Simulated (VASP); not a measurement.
Here is a VASP 6.6.1 calculation.

File POSCAR:

```
PbAu2
1.0
    0.0000000000      3.9635000000      3.9635000000
    3.9635000000      0.0000000000      3.9635000000
    3.9635000000      3.9635000000      0.0000000000
Pb Au
2 4
Direct
    0.7500000000      0.7500000000      0.7500000000
    0.5000000000      0.5000000000      0.5000000000
    0.1250000000      0.6250000000      0.1250000000
    0.1250000000      0.1250000000      0.6250000000
    0.6250000000      0.1250000000      0.1250000000
    0.1250000000      0.1250000000      0.1250000000
```

File INCAR.step1:

```
SYSTEM = PbAu2
PREC     = Accurate       ! precision mode
ENCUT    = 520            ! plane-wave cutoff, eV
EDIFF    = 1E-7           ! SCF threshold, eV
ISMEAR   = -1             ! smearing method
SIGMA    = 0.05           ! smearing width, eV
LREAL    = .False.        ! projectors in reciprocal space
LASPH    = .True.         ! aspherical terms in the spheres
NELM     = 80             ! most SCF steps
ALGO     = Fast           ! electronic algorithm
ISIF     = 2              ! what is computed and relaxed
LWAVE    = .False.        ! write WAVECAR
LCHARG   = .True.         ! write CHGCAR
LMAXMIX  = 4              ! l up to which the mixer works
GGA      = RE             ! functional
```

File KPOINTS.step1:

```
Automatic mesh
0
Gamma
  6 6 6
  0 0 0
```

INCAR.step2

```
SYSTEM = PbAu2
PREC     = Accurate       ! precision mode
ENCUT    = 520            ! plane-wave cutoff, eV
EDIFF    = 1E-7           ! SCF threshold, eV
ISMEAR   = 0              ! smearing method
SIGMA    = 0.05           ! smearing width, eV
LREAL    = .False.        ! projectors in reciprocal space
LASPH    = .True.         ! aspherical terms in the spheres
NELM     = 80             ! most SCF steps
ALGO     = Fast           ! electronic algorithm
ISIF     = 2              ! what is computed and relaxed
LWAVE    = .False.        ! write WAVECAR
LCHARG   = .False.        ! write CHGCAR
LMAXMIX  = 4              ! l up to which the mixer works
GGA      = RE             ! functional
ICHARG   = 11             ! starting density
```

KPOINTS.step2

```
path GXWKGLUWLK,UX
20
line-mode
reciprocal
 0.0000000000  0.0000000000  0.0000000000  G
 0.5000000000  0.0000000000  0.5000000000  X

 0.5000000000  0.0000000000  0.5000000000  X
 0.5000000000  0.2500000000  0.7500000000  W

 0.5000000000  0.2500000000  0.7500000000  W
 0.3750000000  0.3750000000  0.7500000000  K

 0.3750000000  0.3750000000  0.7500000000  K
 0.0000000000  0.0000000000  0.0000000000  G

 0.0000000000  0.0000000000  0.0000000000  G
 0.5000000000  0.5000000000  0.5000000000  L

 0.5000000000  0.5000000000  0.5000000000  L
 0.6250000000  0.2500000000  0.6250000000  U

 0.6250000000  0.2500000000  0.6250000000  U
 0.5000000000  0.2500000000  0.7500000000  W

 0.5000000000  0.2500000000  0.7500000000  W
 0.5000000000  0.5000000000  0.5000000000  L

 0.5000000000  0.5000000000  0.5000000000  L
 0.3750000000  0.3750000000  0.7500000000  K

 0.6250000000  0.2500000000  0.6250000000  U
 0.5000000000  0.0000000000  0.5000000000  X
```

Potentials or basis: VASP PAW PBE potentials, release 64 (Pb_d, Au).

Launch:

```sh
$ cat potpaw_PBE.64/Pb_d/POTCAR potpaw_PBE.64/Au/POTCAR > POTCAR
$ cp INCAR.step1 INCAR
$ cp KPOINTS.step1 KPOINTS
$ mpirun -np 1 vasp_std > vasp.out
$ cp INCAR.step2 INCAR
$ cp KPOINTS.step2 KPOINTS
$ mpirun -np 1 vasp_std > vasp.out
```

(1) Estimate the band gap along the path.

Answers

(1) none (metal or under the smearing width).

Caveat: the log is that of the step along the path at fixed density, whose energy, stress, charges and moments have no meaning; spin-orbit coupling is left out, which moves the levels of the heavy elements.

The revPBE band structure behind this (6 atoms in its input) took 20 min of wall time on one MPI rank of Intel Xeon Platinum 8259CL (Skylake/Cascade Lake). The host was shared, so the time is rough.
